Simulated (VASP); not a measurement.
# TiRh (P4/mmm) in VASP: notebook

The runs below take TiRh through single point, with r2SCAN.

Everything below comes from runs of VASP 6.6.1. Logs are shortened: lines on timing, memory, paths and dates and some standing lists are left out, and cuts for length are marked.

### 1 The cell of the first run

The structure is tetragonal, space group P4/mmm (No. 123). The conventional cell has a = 2.689 Å, b = 2.689 Å, c = 3.350 Å, α = 90.00°, β = 90.00°, γ = 90.00°. Ti (site symmetry 4/mmm) has 8 Rh at 2.53 Å and 6 Ti at 2.69 to 3.35 Å within 3.4 Å. Within 3.4 Å of Rh (site symmetry 4/mmm) lie 8 Ti at 2.53 Å and 6 Rh at 2.69 to 3.35 Å.

### 2 Single point, r2SCAN (strain -0.1000 x Voigt [1, 1, 0, 0, 0, 0])

The input, POSCAR:

```
TiRh
1.0
    2.6892000000      0.0000000000      0.0000000000
    0.0000000000      2.6892000000      0.0000000000
    0.0000000000      0.0000000000      3.3500000000
Ti Rh
1 1
Direct
    0.5000000000      0.5000000000      0.5000000000
    0.0000000000      0.0000000000      0.0000000000
```

The input, INCAR.step1:

```
SYSTEM = TiRh
PREC     = Accurate       ! precision mode
ENCUT    = 520            ! plane-wave cutoff, eV
ISMEAR   = 0              ! smearing method
SIGMA    = 0.15           ! smearing width, eV
LREAL    = .FALSE.        ! projectors in reciprocal space
LASPH    = .TRUE.         ! aspherical terms in the spheres
NELM     = 60             ! most SCF steps
NBANDS   = 20             ! bands
GGA      = PE             ! functional
ALGO     = Normal         ! electronic algorithm
EDIFF    = 1E-4           ! SCF threshold, eV
LWAVE    = .TRUE.         ! write WAVECAR
LCHARG   = .FALSE.        ! write CHGCAR
```

The input, INCAR.step2:

```
SYSTEM = TiRh
PREC     = Accurate       ! precision mode
ENCUT    = 520            ! plane-wave cutoff, eV
EDIFF    = 1E-6           ! SCF threshold, eV
ISMEAR   = 0              ! smearing method
SIGMA    = 0.15           ! smearing width, eV
LREAL    = .FALSE.        ! projectors in reciprocal space
LASPH    = .TRUE.         ! aspherical terms in the spheres
NELM     = 60             ! most SCF steps
ALGO     = Normal         ! electronic algorithm
ISIF     = 2              ! what is computed and relaxed
LWAVE    = .FALSE.        ! write WAVECAR
LCHARG   = .TRUE.         ! write CHGCAR
METAGGA  = R2SCAN         ! meta-GGA
LMIXTAU  = .TRUE.       
LELF     = .TRUE.         ! ELF
LVHAR    = .TRUE.       
NBANDS   = 20             ! bands
ISTART   = 1
```

The input, KPOINTS:

```
Automatic mesh
0
G
  16 16 14
  0 0 0
```

Potentials or basis: VASP PAW PBE potentials, release 64 (Ti_sv, Rh_pv).

Started as:

```
> cat potpaw_PBE.64/Ti_sv/POTCAR potpaw_PBE.64/Rh_pv/POTCAR > POTCAR
> cp INCAR.step1 INCAR
> mpirun -np 1 vasp_std > vasp.out
> cp INCAR.step2 INCAR
> mpirun -np 1 vasp_std > vasp.out
```

OUTCAR:

```text
SYSTEM = TiRh
   PREC = Accurate
   ENCUT = 520
   EDIFF = 1E-6
   ISMEAR = 0
   LREAL = .FALSE.
   LASPH = .TRUE.
   NELM = 60
   ISIF = 2
   METAGGA = R2SCAN
   ISTART = 1

 ion  position               nearest neighbor table
   1  0.500  0.500  0.500-   2 2.53   2 2.53   2 2.53   2 2.53   2 2.53   2 2.53   2 2.53   2 2.53

   2  0.000  0.000  0.000-   1 2.53   1 2.53   1 2.53   1 2.53   1 2.53   1 2.53   1 2.53   1 2.53

  LATTYP: Found a simple tetragonal cell.
 ALAT       =     2.6892000000
 C/A-ratio  =     1.2457236353

  Lattice vectors:

 A1 = (   2.6892000000,   0.0000000000,   0.0000000000)
 A2 = (   0.0000000000,   2.6892000000,   0.0000000000)
 A3 = (   0.0000000000,   0.0000000000,   3.3500000000)

Analysis of symmetry for initial positions (statically):
=====================================================================
 Subroutine PRICEL returns:
 Original cell was already a primitive cell.

 Routine SETGRP: Setting up the symmetry group for a
 simple tetragonal supercell.

 Subroutine GETGRP returns: Found 16 space group operations
 (whereof 16 operations were pure point group operations)
 out of a pool of 16 trial point group operations.

The static configuration has the point symmetry D_4h.

Analysis of symmetry for dynamics (positions and initial velocities):
=====================================================================
 Subroutine PRICEL returns:
 Original cell was already a primitive cell.

 Routine SETGRP: Setting up the symmetry group for a
 simple tetragonal supercell.

 Subroutine GETGRP returns: Found 16 space group operations
 (whereof 16 operations were pure point group operations)
 out of a pool of 16 trial point group operations.

The dynamic configuration has the point symmetry D_4h.

 Subroutine INISYM returns: Found 16 space group operations
 (whereof 16 operations are pure point group operations),
 and found     1 'primitive' translations

----------------------------------------------------------------------------------------

                                     Primitive cell

  volume of cell :      24.2265

  direct lattice vectors                    reciprocal lattice vectors
     2.689200000  0.000000000  0.000000000     0.371857802  0.000000000  0.000000000
     0.000000000  2.689200000  0.000000000     0.000000000  0.371857802  0.000000000
     0.000000000  0.000000000  3.350000000     0.000000000  0.000000000  0.298507463

  length of vectors
     2.689200000  2.689200000  3.350000000     0.371857802  0.371857802  0.298507463

  position of ions in fractional coordinates (direct lattice)
     0.500000000  0.500000000  0.500000000
     0.000000000  0.000000000  0.000000000

  ion indices of the primitive-cell ions
   primitive index   ion index
                 1           1
                 2           2

----------------------------------------------------------------------------------------

 KPOINTS: Automatic mesh

Automatic generation of k-mesh.
 Grid dimensions read from file:
 generate k-points for:   16   16   14

 Generating k-lattice:

  Cartesian coordinates                     Fractional coordinates (reciprocal lattice)
     0.023241113  0.000000000  0.000000000     0.062500000  0.000000000  0.000000000
     0.000000000  0.023241113  0.000000000     0.000000000  0.062500000  0.000000000
     0.000000000  0.000000000  0.021321962     0.000000000  0.000000000  0.071428571

  Length of vectors
     0.023241113  0.023241113  0.021321962

  Shift w.r.t. Gamma in fractional coordinates (k-lattice)
     0.000000000  0.000000000  0.000000000

 Subroutine IBZKPT returns following result:
 ===========================================

 Found    360 irreducible k-points:

 Following reciprocal coordinates:
            Coordinates               Weight
  0.000000  0.000000  0.000000      1.000000
  0.062500  0.000000  0.000000      4.000000
  0.125000  0.000000  0.000000      4.000000
  0.187500  0.000000  0.000000      4.000000
  0.250000  0.000000  0.000000      4.000000
  0.312500  0.000000  0.000000      4.000000
[... 16 lines left out ...]
  0.437500  0.125000  0.000000      8.000000
  0.500000  0.125000  0.000000      4.000000
 [... further k-points ...]
   k-points           NKPTS =    360   k-points in BZ     NKDIM =    360   number of bands    NBANDS=     20
   number of dos      NEDOS =    301   number of ions     NIONS =      2
   total plane-waves  NPLWV =  11200
   dimension x,y,z NGX =    20 NGY =   20 NGZ =   28
   dimension x,y,z NGXF=    40 NGYF=   40 NGZF=   56
   ions per type =               1   1
   NGX,Y,Z   is equivalent  to a cutoff of  12.36, 12.36, 13.90 a.u.
   NGXF,Y,Z  is equivalent  to a cutoff of  24.73, 24.73, 27.79 a.u.
 SYSTEM =  TiRh
   PREC   = accura    normal or accurate (medium, high low for compatibility)
   ISTART =      1    job   : 0-new  1-cont  2-samecut
   ICHARG =      0    charge: 1-file 2-atom 10-const
   ISPIN  =      1    spin polarized calculation?
[... 32 lines left out ...]
  energy-cutoff  :      520.00
  volume of cell :       24.23
 maximum number of plane-waves:       668
   NGX = 11   NGY = 11   NGZ = 13

 number of electron      27.0000003 magnetization

 Free energy of the ion-electron system (eV)
  ---------------------------------------------------
  ext. energy  EPLUGINS =         0.00000000
  ---------------------------------------------------
  free energy    TOTEN  =       -37.77442387 eV

  energy without entropy =      -37.75188626  energy(sigma->0) =      -37.76315507

 E-fermi :  13.7749     XC(G=0): -15.3204

 val. band max:       13.7737852368   @ k =   0.4375   0.1250   0.3571
 cond. band min:      13.7752131238   @ k =   0.4375   0.1250   0.0000
 fundamental gap:      0.0014278870
 Fermi energy:        13.7749191655

 k-point     1 :       0.0000    0.0000    0.0000
  band No.  band energies     occupation
      1     -45.4765      2.00000
      2     -34.8119      2.00000
      3     -34.5171      2.00000
      4     -34.5171      2.00000
      5     -20.6455      2.00000
      6     -20.3333      2.00000
[... 12 lines left out ...]
     19      20.2693      0.00000
     20      27.4964      0.00000

 k-point     2 :       0.0625    0.0000    0.0000
  band No.  band energies     occupation
      1     -45.4728      2.00000
      2     -34.8095      2.00000
      3     -34.5337      2.00000
      4     -34.5154      2.00000
      5     -20.6448      2.00000
      6     -20.3659      2.00000
[... 12 lines left out ...]
     19      20.8987      0.00000
     20      27.0801      0.00000

 k-point     3 :       0.1250    0.0000    0.0000
  band No.  band energies     occupation
      1     -45.4624      2.00000
      2     -34.8025      2.00000
      3     -34.5808      2.00000
      4     -34.5106      2.00000
      5     -20.6428      2.00000
      6     -20.4583      2.00000
[... 12 lines left out ...]
     19      22.1605      0.00000
     20      26.0266      0.00000

 k-point     4 :       0.1875    0.0000    0.0000
  band No.  band energies     occupation
      1     -45.4468      2.00000
      2     -34.7920      2.00000
      3     -34.6506      2.00000
      4     -34.5033      2.00000
      5     -20.6399      2.00000
      6     -20.5947      2.00000
[... 12 lines left out ...]
     19      23.6272      0.00000
     20      24.6725      0.00000

 k-point     5 :       0.2500    0.0000    0.0000
  band No.  band energies     occupation
      1     -45.4282      2.00000
      2     -34.7796      2.00000
      3     -34.7323      2.00000
      4     -34.4948      2.00000
      5     -20.7530      2.00000
      6     -20.6364      2.00000
[... 12 lines left out ...]
     19      23.2555      0.00000
     20      25.1912      0.00000
[... 353 lines left out ...]
      6     -20.6210      2.00000
[... 12 lines left out ...]
     19      22.4359      0.00000
     20      27.0403      0.00000

 k-point    22 :       0.3750    0.1250    0.0000
  band No.  band energies     occupation
      1     -45.3777      2.00000
      2     -34.8775      2.00000
      3     -34.7490      2.00000
      4     -34.5458      2.00000
      5     -21.0160      2.00000
      6     -20.6160      2.00000
[... 12 lines left out ...]
     19      21.1265      0.00000
     20      28.5400      0.00000

 k-point    23 :       0.4375    0.1250    0.0000
  band No.  band energies     occupation
      1     -45.3668      2.00000
      2     -34.9229      2.00000
      3     -34.7422      2.00000
      4     -34.5414      2.00000
      5     -21.0999      2.00000
      6     -20.6126      2.00000
[... 12 lines left out ...]
     19      20.1441      0.00000
     20      29.9904      0.00000

 k-point    24 :       0.5000    0.1250    0.0000
  band No.  band energies     occupation
      1     -45.3630      2.00000
      2     -34.9388      2.00000
      3     -34.7398      2.00000
      4     -34.5398      2.00000
      5     -21.1292      2.00000
      6     -20.6114      2.00000
[... 12 lines left out ...]
     19      19.7544      0.00000
     20      30.5971      0.00000

 [... further k-points ...]

------------------------ aborting loop because EDIFF is reached ----------------------------------------

  FORCE on cell =-STRESS in cart. coord.  units (eV):
  Direction    XX          YY          ZZ          XY          YZ          ZX
  --------------------------------------------------------------------------------------
  -------------------------------------------------------------------------------------
  Total       10.0314395     10.0314395      8.2872366      0.0000000      0.0000000     -0.0000000
  in kB      663.4112430    663.4112430    548.0615176      0.0000000      0.0000000     -0.0000000
  external PRESSURE =     624.9613346 kB  Pullay stress =       0.0000000 kB

 VOLUME and BASIS-vectors are now :
 -----------------------------------------------------------------------------
  energy-cutoff  :      520.00
  volume of cell :       24.23
      direct lattice vectors                 reciprocal lattice vectors
     2.689200000  0.000000000  0.000000000     0.371857802  0.000000000  0.000000000
     0.000000000  2.689200000  0.000000000     0.000000000  0.371857802  0.000000000
     0.000000000  0.000000000  3.350000000     0.000000000  0.000000000  0.298507463

 POSITION                                       TOTAL-FORCE (eV/Angst)
 -----------------------------------------------------------------------------------
      1.34460      1.34460      1.67500         0.000000      0.000000      0.000000
      0.00000      0.00000      0.00000         0.000000      0.000000      0.000000
 -----------------------------------------------------------------------------------
    total drift:                               -0.000000      0.000000      0.000000

  FREE ENERGIE OF THE ION-ELECTRON SYSTEM (eV)
  ---------------------------------------------------
  free  energy   TOTEN  =       -37.7744238749 eV

  energy  without entropy=      -37.7518862643  energy(sigma->0) =      -37.76315507
```

Wall time 4 min (1 thread of Intel Xeon 6975P-C (Granite Rapids), shared host); peak memory 0.28 GiB.

Results:

```
Free energy            : -37.7744 eV
Pressure               : 62.5 GPa
Band gap on the k mesh : zero (an odd number of electrons rules out a gap without spin polarisation)
```

Stress tensor (GPa, compression positive):
```
66.34  0.00  0.00
 0.00 66.34  0.00
 0.00  0.00 54.81
```

Levels at points of the mesh, in eV from the Fermi level:
```
           k point  band 9  band 10  band 11  band 12  band 13  band 14  band 15  band 16  band 17  band 18
(0.00, 0.00, 0.00)   -6.94    -6.57    -2.93    -2.93    -1.30     0.01     2.06     3.88     4.02     4.02
(0.50, 0.00, 0.00)   -4.64    -4.24    -3.14    -2.73    -1.80    -1.08    -0.71     1.30     2.46     3.16
(0.50, 0.50, 0.00)   -6.39    -5.87    -5.87     0.62     1.95     3.17     3.17     3.73     4.19     4.19
(0.00, 0.00, 0.50)   -5.65    -4.44    -2.30    -2.30    -1.80    -1.10    -0.97     1.72     1.72     2.44
(0.50, 0.00, 0.50)   -6.36    -3.68    -3.34    -2.37     0.61     1.04     1.19     1.25     3.67     3.94
(0.50, 0.50, 0.50)   -4.63    -4.63    -2.93    -1.60    -1.60    -1.31     0.64     3.05     4.60    11.42
```

Caveat: the cell differs from its parent crystal (strain -0.1000 x Voigt [1, 1, 0, 0, 0, 0]); the cell stands under pressure; the PAW data sets were made with another functional, which shifts forces and pressure a little.

### 3 Single point, r2SCAN (strain -0.0750 x Voigt [1, 1, 0, 0, 0, 0])

The input, POSCAR:

```
TiRh
1.0
    2.7639000000      0.0000000000      0.0000000000
    0.0000000000      2.7639000000      0.0000000000
    0.0000000000      0.0000000000      3.3500000000
Ti Rh
1 1
Direct
    0.5000000000      0.5000000000      0.5000000000
    0.0000000000      0.0000000000      0.0000000000
```

The input, INCAR.step1:

```
PREC     = Accurate       # precision mode
ENCUT    = 520            # plane-wave cutoff, eV
ISMEAR   = 0              # smearing method
SIGMA    = 0.15           # smearing width, eV
LREAL    = F              # projectors in reciprocal space
LASPH    = T              # aspherical terms in the spheres
NELM     = 60             # most SCF steps
NBANDS   = 20             # bands
GGA      = PE             # functional
ALGO     = Normal         # electronic algorithm
EDIFF    = 1E-4           # SCF threshold, eV
LWAVE    = T              # write WAVECAR
LCHARG   = F              # write CHGCAR
```

The input, INCAR.step2:

```
PREC     = Accurate       # precision mode
ENCUT    = 520            # plane-wave cutoff, eV
EDIFF    = 1E-7           # SCF threshold, eV
ISMEAR   = 0              # smearing method
SIGMA    = 0.15           # smearing width, eV
LREAL    = F              # projectors in reciprocal space
LASPH    = T              # aspherical terms in the spheres
NELM     = 60             # most SCF steps
ALGO     = Normal         # electronic algorithm
ISIF     = 2              # what is computed and relaxed
LWAVE    = F              # write WAVECAR
LCHARG   = T              # write CHGCAR
METAGGA  = R2SCAN         # meta-GGA
LMIXTAU  = T            
LELF     = T              # ELF
LVHAR    = T            
NBANDS   = 20             # bands
ISTART   = 1
```

The input, KPOINTS:

```
regular mesh
0
Gamma
  16 16 14
```

Potentials or basis: VASP PAW PBE potentials, release 64 (Ti_sv, Rh_pv).

Started as:

```
> cat potpaw_PBE.64/Ti_sv/POTCAR potpaw_PBE.64/Rh_pv/POTCAR > POTCAR
> cp INCAR.step1 INCAR
> mpirun -np 1 vasp_std > vasp.out
> cp INCAR.step2 INCAR
> mpirun -np 1 vasp_std > vasp.out
```

Wall time 4.7 min (1 thread of Intel Xeon 6975P-C (Granite Rapids), shared host); peak memory 0.3 GiB.

Results (log left out):

```
Free energy            : -38.2373 eV
Pressure               : 40.5 GPa
Band gap on the k mesh : zero (an odd number of electrons rules out a gap without spin polarisation)
```

Stress tensor (GPa, compression positive):
```
42.96  0.00  0.00
 0.00 42.96  0.00
 0.00  0.00 35.49
```

Levels at points of the mesh, in eV from the Fermi level:
```csv
k point,band 9,band 10,band 11,band 12,band 13,band 14,band 15,band 16,band 17,band 18
"(0.00, 0.00, 0.00)",-6.55,-6.23,-2.87,-2.87,-1.52,0.14,1.89,3.50,3.63,3.63
"(0.50, 0.00, 0.00)",-4.54,-3.99,-3.26,-2.73,-1.85,-1.03,-0.56,1.11,2.21,2.56
"(0.50, 0.50, 0.00)",-6.07,-5.47,-5.47,0.27,1.60,2.58,2.58,3.26,3.83,3.83
"(0.00, 0.00, 0.50)",-5.29,-4.38,-2.38,-2.38,-1.66,-1.17,-0.96,1.45,1.45,2.48
"(0.50, 0.00, 0.50)",-6.09,-3.66,-3.38,-2.08,0.70,0.83,0.89,0.92,3.41,3.54
"(0.50, 0.50, 0.50)",-4.52,-4.52,-2.71,-1.63,-1.63,-1.25,0.29,2.89,4.11,10.81
```

Caveat: the cell differs from its parent crystal (strain -0.0750 x Voigt [1, 1, 0, 0, 0, 0]); the cell stands under pressure; the PAW data sets were made with another functional, which shifts forces and pressure a little.

### 4 Single point, r2SCAN (strain -0.0500 x Voigt [1, 1, 0, 0, 0, 0])

The input, POSCAR:

```
TiRh
1.0
    2.8386000000      0.0000000000      0.0000000000
    0.0000000000      2.8386000000      0.0000000000
    0.0000000000      0.0000000000      3.3500000000
Ti Rh
1 1
Direct
    0.5000000000      0.5000000000      0.5000000000
    0.0000000000      0.0000000000      0.0000000000
```

The input, INCAR.step1:

```
SYSTEM = TiRh
PREC = Accurate
ENCUT = 520
ISMEAR = 0
SIGMA = 0.15
LREAL = .False.
LASPH = .True.
NELM = 80
NBANDS = 20
GGA = PE
ALGO = Normal
EDIFF = 1E-4
LWAVE = .True.
LCHARG = .False.
```

The input, INCAR.step2:

```
SYSTEM = TiRh
PREC = Accurate
ENCUT = 520
EDIFF = 1E-6
ISMEAR = 0
SIGMA = 0.15
LREAL = .False.
LASPH = .True.
NELM = 80
ALGO = Normal
ISIF = 2
LWAVE = .False.
LCHARG = .False.
METAGGA = R2SCAN
LMIXTAU = .True.
NBANDS = 20
ISTART = 1
```

The input, KPOINTS:

```
Automatic mesh
0
Gamma
  16 16 14
  0 0 0
```

Started as:

```
> cat potpaw_PBE.64/Ti_sv/POTCAR potpaw_PBE.64/Rh_pv/POTCAR > POTCAR
> cp INCAR.step1 INCAR
> mpirun -np 1 vasp_std > vasp.out
> cp INCAR.step2 INCAR
> mpirun -np 1 vasp_std > vasp.out
```

It took 4.1 min on 1 thread of Intel Xeon 6975P-C (Granite Rapids), shared host; peak memory 0.31 GiB.

Results (log left out):

- Free energy: -38.5262 eV
- Pressure: 22.7 GPa
- Band gap on the k mesh: zero (an odd number of electrons rules out a gap without spin polarisation)

Stress tensor (GPa, compression positive):
```
23.64  0.00  0.00
 0.00 23.64  0.00
 0.00  0.00 20.83
```

Levels at points of the mesh, in eV from the Fermi level:
```csv
k point,band 9,band 10,band 11,band 12,band 13,band 14,band 15,band 16,band 17,band 18
"(0.00, 0.00, 0.00)",-6.19,-5.93,-2.81,-2.81,-1.71,0.22,1.69,3.16,3.27,3.27
"(0.50, 0.00, 0.00)",-4.39,-3.76,-3.36,-2.74,-1.89,-1.00,-0.44,0.94,1.98,2.02
"(0.50, 0.50, 0.00)",-5.79,-5.10,-5.10,-0.04,1.26,2.07,2.07,2.82,3.48,3.48
"(0.00, 0.00, 0.50)",-4.97,-4.31,-2.44,-2.44,-1.53,-1.35,-0.83,1.20,1.20,2.47
"(0.50, 0.00, 0.50)",-5.84,-3.64,-3.40,-1.84,0.57,0.63,0.70,0.76,3.15,3.18
"(0.50, 0.50, 0.50)",-4.41,-4.41,-2.51,-1.67,-1.67,-1.21,-0.01,2.72,3.66,10.24
```

Caveat: the cell differs from its parent crystal (strain -0.0500 x Voigt [1, 1, 0, 0, 0, 0]); the cell stands under pressure; the PAW data sets were made with another functional, which shifts forces and pressure a little.

### 5 Overview

```tsv
cell	gap on the mesh (eV)	pressure (GPa)
a = 2.689, b = 2.689, c = 3.350 Å, 2 atoms	none	62.5
a = 2.764, b = 2.764, c = 3.350 Å, 2 atoms	none	40.5
a = 2.839, b = 2.839, c = 3.350 Å, 2 atoms	none	22.7
```

Alike in all rows: task single point; level r2SCAN; potentials or basis VASP PAW PBE potentials, release 64 (Ti_sv, Rh_pv); no spin polarisation; k mesh 16 × 16 × 14; cutoff (eV) 520; smearing gaussian 0.15 eV.

Caveats: the cell stands under pressure; the PAW data sets were made with another functional, which shifts forces and pressure a little.

Absolute energies hang on the potentials; compare differences alone.
